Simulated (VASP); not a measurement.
A run of VASP 6.6.1:

Contents of INCAR:

```
SYSTEM = MnPt
  ALGO = Normal
  EDIFF = 1E-6
  ENCUT = 520
  GGA = PE
  ISIF = 2
  ISMEAR = 0
  ISPIN = 2
  LASPH = .True.
  LCHARG = .True.
  LELF = .True.
  LMAXMIX = 4
  LORBIT = 11
  LREAL = .False.
  LVHAR = .True.
  LWAVE = .False.
  MAGMOM = 4 -1
  NBANDS = 22
  NELM = 150
  PREC = Accurate
  SIGMA = 0.1
```

KPOINTS

```
k-points
0
Gamma
  6 6 6
  0 0 0
```

POSCAR

```
MnPt
1.0
    2.9507160000      0.0000000000      0.0000000000
    0.0000000000      2.9507160000      0.0000000000
    0.0000000000      0.0000000000      3.4537050000
Mn Pt
1 1
Direct
    0.0000000000      0.0000000000      0.0000000000
    0.5000000000      0.5000000000      0.5000000000
```

Potentials or basis: VASP PAW PBE potentials, release 64 (Mn_pv, Pt).

Command:

```sh
$ cat potpaw_PBE.64/Mn_pv/POTCAR potpaw_PBE.64/Pt/POTCAR > POTCAR
$ mpirun -np 1 vasp_std > vasp.out
```

Hardware: 1 thread of Intel(R) Xeon(R) Platinum 8488C (Sapphire Rapids), with other jobs on the host.

Question: How long does it take, and how much memory?

Answer: Wall time 28 s on 1 thread of Intel(R) Xeon(R) Platinum 8488C (Sapphire Rapids), on a shared host, peak memory 0.18 GiB. Counts: scf iterations 15, k points 40.
